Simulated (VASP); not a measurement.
# LaBr3 (Fm-3m) in VASP: notebook, part 2 of 2

VASP 6.6.1. Earlier steps stand in the parts before.

### 3 Single point, PBE (species swapped into the Ta3W type (Fm-3m, No. 225))

File INCAR:

```
ALGO = Normal
EDIFF = 1E-7
ENCUT = 520
GGA = PE
ISIF = 2
ISMEAR = 0
LASPH = True
LCHARG = False
LREAL = False
LWAVE = False
NBANDS = 24
NELM = 100
PREC = Accurate
SIGMA = 0.02
```

File KPOINTS:

```
k-points
0
Gamma
  6 6 6
```

File POSCAR:

```
LaBr3
1.0
    0.0000000000      3.7916842389      3.7916842389
    3.7916842389      0.0000000000      3.7916842389
    3.7916842389      3.7916842389      0.0000000000
La Br
1 3
Direct
    0.0000000000      0.0000000000      0.0000000000
    0.2500000000      0.2500000000      0.2500000000
    0.7500000000      0.7500000000      0.7500000000
    0.5000000000      0.5000000000      0.5000000000
```

Potentials or basis: VASP PAW PBE potentials, release 64 (La, Br).

On the command line:

```sh
$ cat potpaw_PBE.64/La/POTCAR potpaw_PBE.64/Br/POTCAR > POTCAR
$ mpirun -np 1 vasp_std > vasp.out
```

OUTCAR:

```text
EDIFF = 1E-7
   ENCUT = 520
   GGA = PE
   ISIF = 2
   ISMEAR = 0
   LASPH = True
   LREAL = False
   NELM = 100
   PREC = Accurate

 ion  position               nearest neighbor table
   1  0.000  0.000  0.000-
   2  0.250  0.250  0.250-
   3  0.750  0.750  0.750-
   4  0.500  0.500  0.500-

  LATTYP: Found a face centered cubic cell.
 ALAT       =     7.5833684778

  Lattice vectors:

 A1 = (   0.0000000000,   3.7916842389,   3.7916842389)
 A2 = (   3.7916842389,   0.0000000000,   3.7916842389)
 A3 = (   3.7916842389,   3.7916842389,   0.0000000000)

Analysis of symmetry for initial positions (statically):
=====================================================================
 Subroutine PRICEL returns:
 Original cell was already a primitive cell.

 Routine SETGRP: Setting up the symmetry group for a
 face centered cubic supercell.

 Subroutine GETGRP returns: Found 48 space group operations
 (whereof 48 operations were pure point group operations)
 out of a pool of 48 trial point group operations.

The static configuration has the point symmetry O_h .

Analysis of symmetry for dynamics (positions and initial velocities):
=====================================================================
 Subroutine PRICEL returns:
 Original cell was already a primitive cell.

 Routine SETGRP: Setting up the symmetry group for a
 face centered cubic supercell.

 Subroutine GETGRP returns: Found 48 space group operations
 (whereof 48 operations were pure point group operations)
 out of a pool of 48 trial point group operations.

The dynamic configuration has the point symmetry O_h .

 Subroutine INISYM returns: Found 48 space group operations
 (whereof 48 operations are pure point group operations),
 and found     1 'primitive' translations

----------------------------------------------------------------------------------------

                                     Primitive cell

  volume of cell :     109.0251

  direct lattice vectors                    reciprocal lattice vectors
     0.000000000  3.791684239  3.791684239    -0.131867521  0.131867521  0.131867521
     3.791684239  0.000000000  3.791684239     0.131867521 -0.131867521  0.131867521
     3.791684239  3.791684239  0.000000000     0.131867521  0.131867521 -0.131867521

  length of vectors
     5.362251275  5.362251275  5.362251275     0.228401246  0.228401246  0.228401246

  position of ions in fractional coordinates (direct lattice)
     0.000000000  0.000000000  0.000000000
     0.250000000  0.250000000  0.250000000
     0.750000000  0.750000000  0.750000000
     0.500000000  0.500000000  0.500000000

  ion indices of the primitive-cell ions
   primitive index   ion index
                 1           1
                 2           2
                 3           3
                 4           4

----------------------------------------------------------------------------------------

 KPOINTS: k-points

Automatic generation of k-mesh.
 Grid dimensions read from file:
 generate k-points for:    6    6    6

 Generating k-lattice:

  Cartesian coordinates                     Fractional coordinates (reciprocal lattice)
    -0.021977920  0.021977920  0.021977920     0.166666667  0.000000000  0.000000000
     0.021977920 -0.021977920  0.021977920     0.000000000  0.166666667  0.000000000
     0.021977920  0.021977920 -0.021977920     0.000000000  0.000000000  0.166666667

  Length of vectors
     0.038066874  0.038066874  0.038066874

  Shift w.r.t. Gamma in fractional coordinates (k-lattice)
     0.000000000  0.000000000  0.000000000

 Subroutine IBZKPT returns following result:
 ===========================================

 Found     16 irreducible k-points:

 Following reciprocal coordinates:
            Coordinates               Weight
  0.000000  0.000000  0.000000      1.000000
  0.166667  0.000000  0.000000      8.000000
  0.333333  0.000000  0.000000      8.000000
  0.500000  0.000000  0.000000      4.000000
  0.166667  0.166667  0.000000      6.000000
  0.333333  0.166667  0.000000     24.000000
[... 8 lines left out ...]
 -0.333333  0.333333  0.166667     24.000000
 -0.333333  0.500000  0.166667     12.000000
   k-points           NKPTS =     16   k-points in BZ     NKDIM =     16   number of bands    NBANDS=     24
   number of dos      NEDOS =    301   number of ions     NIONS =      4
   total plane-waves  NPLWV =  64000
   dimension x,y,z NGX =    40 NGY =   40 NGZ =   40
   dimension x,y,z NGXF=    80 NGYF=   80 NGZF=   80
   ions per type =               1   3
   NGX,Y,Z   is equivalent  to a cutoff of  12.40, 12.40, 12.40 a.u.
   NGXF,Y,Z  is equivalent  to a cutoff of  24.80, 24.80, 24.80 a.u.
 SYSTEM =  unknown system
   PREC   = accura    normal or accurate (medium, high low for compatibility)
   ISTART =      0    job   : 0-new  1-cont  2-samecut
   ICHARG =      2    charge: 1-file 2-atom 10-const
   ISPIN  =      1    spin polarized calculation?
   LNONCOLLINEAR =      F non collinear calculations
   LSORBIT =      F    spin-orbit coupling
   LASPH  =      T    aspherical Exc in radial PAW
   ENCUT  =  520.0 eV  38.22 Ry    6.18 a.u.   9.97  9.97  9.97*2*pi/ulx,y,z
   NELM   =    100;   NELMIN=  2; NELMDL= -5     # of ELM steps
   EDIFF  = 0.1E-06   stopping-criterion for ELM
   LREAL  =      F    real-space projection
   EDIFFG = 0.1E-05   stopping-criterion for IOM
   NSW    =      0    number of steps for IOM
   IBRION =     -1    ionic relax: 0-MD 1-quasi-New 2-CG
   NFREE  =      0    steps in history (QN), initial steepest desc. (CG)
   ISIF   =      2    stress and relaxation
   ISYM   =      2    0-nonsym 1-usesym 2-fastsym
   POTIM  = 0.5000    time-step for ionic-motion
   TEBEG  =    0.0;   TEEND  =   0.0 temperature during run
   PSTRESS=    0.0 pullay stress
   NELECT =      32.0000    total number of electrons
   NUPDOWN=      -1.0000    fix difference up-down
   EMIN   =  10.00;   EMAX   =-10.00  energy-range for DOS
   EFERMI =   0.00;   METHOD = LEGACY
   ISMEAR =     0;   SIGMA  =   0.02  broadening in eV -4-tet -1-fermi 0-gaus
   EFERMI_NEDOS =   21; number of points for ismear=-14 and -15
   IALGO  =     38    algorithm
   IMIX   =      4    mixing-type and parameters
     AMIX     =   0.40;   BMIX     =  1.00
     AMIX_MAG =   1.60;   BMIX_MAG =  1.00
  volume/ion in A,a.u.               =      27.26       183.93
  Fermi-wavevector in a.u.,A,eV,Ry     =   1.087968  2.055961 16.104858  1.183674
  Thomas-Fermi vector in A             =   2.224139
   LORBIT       =      0    0 simple, 1 ext, 2 COOP (PROOUT), +10 PAW based schemes
   GGA     = PE    functional components
   LHFCALC =     F    Hartree Fock is set to
   AEXX    =    0.0000 exact exchange contribution
   IVDW    =     0    specifies the selected vdW correction
   LEPSILON=     F    determine dielectric tensor
   LRPA    =     F    only Hartree local field effects (RPA)
 non-spin polarized calculation
 Gauss-broadening in eV      SIGMA  =   0.02
  energy-cutoff  :      520.00
  volume of cell :      109.03
 maximum number of plane-waves:      2954
   NGX = 19   NGY = 19   NGZ = 19

 number of electron      32.0000002 magnetization

 Free energy of the ion-electron system (eV)
  ---------------------------------------------------
  ext. energy  EPLUGINS =         0.00000000
  ---------------------------------------------------
  free energy    TOTEN  =       -16.24441570 eV

  energy without entropy =      -16.24441570  energy(sigma->0) =      -16.24441570

 E-fermi :   4.3099     XC(G=0):  -9.5399

 val. band max:        4.2095213758   @ k =   0.5000   0.5000   0.0000
 cond. band min:       6.0431258974   @ k =   0.5000   0.5000   0.0000
 fundamental gap:      1.8336045217
 Fermi energy:         4.3098896938

 k-point     1 :       0.0000    0.0000    0.0000
  band No.  band energies     occupation
      1     -28.6538      2.00000
      2     -12.2113      2.00000
      3     -12.2113      2.00000
      4     -12.2113      2.00000
      5     -10.6319      2.00000
      6      -9.6490      2.00000
[... 16 lines left out ...]
     23       6.2702      0.00000
     24       6.3078      0.00000
[... 382 lines left out ...]
      2     -12.4086      2.00000
      3     -12.2968      2.00000
      4     -12.2415      2.00000
      5      -9.8403      2.00000
      6      -9.7635      2.00000
[... 16 lines left out ...]
     23       6.3038      0.00000
     24       7.2695      0.00000

------------------------ aborting loop because EDIFF is reached ----------------------------------------

  FORCE on cell =-STRESS in cart. coord.  units (eV):
  Direction    XX          YY          ZZ          XY          YZ          ZX
  --------------------------------------------------------------------------------------
  -------------------------------------------------------------------------------------
  Total       -0.0407233     -0.0407233     -0.0407233     -0.0000000     -0.0000000     -0.0000000
  in kB       -0.5984490     -0.5984490     -0.5984490     -0.0000000     -0.0000000     -0.0000000
  external PRESSURE =      -0.5984490 kB  Pullay stress =       0.0000000 kB

 VOLUME and BASIS-vectors are now :
 -----------------------------------------------------------------------------
  energy-cutoff  :      520.00
  volume of cell :      109.03
      direct lattice vectors                 reciprocal lattice vectors
     0.000000000  3.791684239  3.791684239    -0.131867521  0.131867521  0.131867521
     3.791684239  0.000000000  3.791684239     0.131867521 -0.131867521  0.131867521
     3.791684239  3.791684239  0.000000000     0.131867521  0.131867521 -0.131867521

 POSITION                                       TOTAL-FORCE (eV/Angst)
 -----------------------------------------------------------------------------------
      0.00000      0.00000      0.00000        -0.000000     -0.000000     -0.000000
      1.89584      1.89584      1.89584         0.000000      0.000000      0.000000
      5.68753      5.68753      5.68753        -0.000000     -0.000000     -0.000000
      3.79168      3.79168      3.79168        -0.000000     -0.000000     -0.000000
 -----------------------------------------------------------------------------------
    total drift:                               -0.000000      0.000000      0.000000

  FREE ENERGIE OF THE ION-ELECTRON SYSTEM (eV)
  ---------------------------------------------------
  free  energy   TOTEN  =       -16.2444156955 eV

  energy  without entropy=      -16.2444156955  energy(sigma->0) =      -16.24441570
```

Wall time 58 s (1 thread of Intel Xeon Platinum 8488C (Sapphire Rapids), shared host); peak memory 0.26 GiB.

What came out:

```yaml
Free_energy: -16.2444 eV
Pressure: -0.1 GPa
Band_gap_on_the_k_mesh: 1.83 eV, direct
```

Levels at points of the mesh, in eV from the valence-band top:
| k point | band 12 | band 13 | band 14 | band 15 | band 16 | band 17 | band 18 | band 19 | band 20 | band 21 |
| --- | --- | --- | --- | --- | --- | --- | --- | --- | --- | --- |
| (0.00, 0.00, 0.00) | -2.58 | -2.58 | -0.39 | -0.39 | -0.39 | 1.95 | 1.95 | 1.95 | 1.97 | 2.06 |
| (0.50, 0.00, 0.00) | -2.38 | -2.18 | -0.61 | -0.61 | -0.16 | 1.89 | 1.89 | 1.89 | 1.95 | 2.00 |
| (0.50, 0.50, 0.00) | -1.84 | -1.37 | -1.33 | 0.00 | 0.00 | 1.83 | 1.95 | 1.95 | 1.96 | 2.06 |

Caveat: spin-orbit coupling is left out, which moves the levels of the heavy elements.

### 4 Relaxation of cell and atoms, PBE (species swapped into the Ta3W type (Fm-3m, No. 225))

File INCAR:

```
SYSTEM = LaBr3
PREC     = Accurate       ! precision mode
ENCUT    = 600            ! plane-wave cutoff, eV
EDIFF    = 1E-7           ! SCF threshold, eV
ISMEAR   = 0              ! smearing method
SIGMA    = 0.02           ! smearing width, eV
LREAL    = .FALSE.        ! projectors in reciprocal space
LASPH    = .TRUE.         ! aspherical terms in the spheres
NELM     = 100            ! most SCF steps
ALGO     = Normal         ! electronic algorithm
ISIF     = 3              ! what is computed and relaxed
LWAVE    = .FALSE.        ! write WAVECAR
LCHARG   = .FALSE.        ! write CHGCAR
GGA      = PE             ! functional
IBRION   = 2              ! ionic algorithm
NSW      = 100            ! ionic steps
EDIFFG   = -0.01          ! ionic threshold
```

File KPOINTS:

```
Automatic mesh
0
G
  6 6 6
  0 0 0
```

POSCAR is that of step 3.

On the command line:

```sh
$ cat potpaw_PBE.64/La/POTCAR potpaw_PBE.64/Br/POTCAR > POTCAR
$ mpirun -np 1 vasp_std > vasp.out
```

Wall time 93 s (1 thread of Intel Xeon Platinum 8488C (Sapphire Rapids), shared host); peak memory 0.36 GiB.

The run converged. Its results:

| Quantity | Value |
| --- | --- |
| Free energy | -16.2447 eV |
| Relaxed volume | 27.21 Å³/atom |
| Relaxed cell | a = 5.359 Å, b = 5.359 Å, c = 5.359 Å, α = 60.00°, β = 60.00°, γ = 60.00° |
| Space group after relaxing (to 0.05 Å) | Fm-3m (No. 225) |
| Energy gained by relaxing | 0.0 meV/atom |
| Ionic steps | 2 |
| Pressure after relaxing | 0.0 GPa |
| Band gap on the k mesh | 1.84 eV, direct |

Final structure:
```yaml
crystal:
  lattice:
    - [0.00000, 3.78968, 3.78968]
    - [3.78968, 0.00000, 3.78968]
    - [3.78968, 3.78968, 0.00000]
  atoms:
    - { symbol: La, position: [0.00000, 0.00000, 0.00000] }
    - { symbol: Br, position: [0.25000, 0.25000, 0.25000] }
    - { symbol: Br, position: [0.75000, 0.75000, 0.75000] }
    - { symbol: Br, position: [0.50000, 0.50000, 0.50000] }
```

Levels at points of the mesh, in eV from the valence-band top:
| k point | band 13 | band 14 | band 15 | band 16 | band 17 | band 18 | band 19 | band 20 |
| --- | --- | --- | --- | --- | --- | --- | --- | --- |
| (0.00, 0.00, 0.00) | -2.59 | -0.39 | -0.39 | -0.39 | 1.95 | 1.95 | 1.95 | 1.98 |
| (0.50, 0.00, 0.00) | -2.19 | -0.61 | -0.61 | -0.16 | 1.89 | 1.89 | 1.90 | 1.96 |
| (0.50, 0.50, 0.00) | -1.37 | -1.33 | 0.00 | 0.00 | 1.84 | 1.96 | 1.96 | 1.97 |

Caveat: spin-orbit coupling is left out, which moves the levels of the heavy elements.

### 5 The runs side by side

| task | cell | cutoff (eV) | gap on the mesh (eV) | pressure (GPa) |
| --- | --- | --- | --- | --- |
| single point | as given | 520 | 1.83 | -0.1 |
| single point | species swapped into the Ta3W type (Fm-3m, No. 225) | 520 | 1.83 | -0.1 |
| relaxation of cell and atoms | relaxed from: species swapped into the Ta3W type (Fm-3m, No. 225) | 600 | 1.84 | 0.0 |

Alike in all rows: level PBE; potentials or basis VASP PAW PBE potentials, release 64 (La, Br); no spin polarisation; k mesh 6 × 6 × 6; smearing gaussian 0.02 eV.

Caveats: spin-orbit coupling is left out, which moves the levels of the heavy elements.

Absolute energies hang on the potentials; compare differences alone.
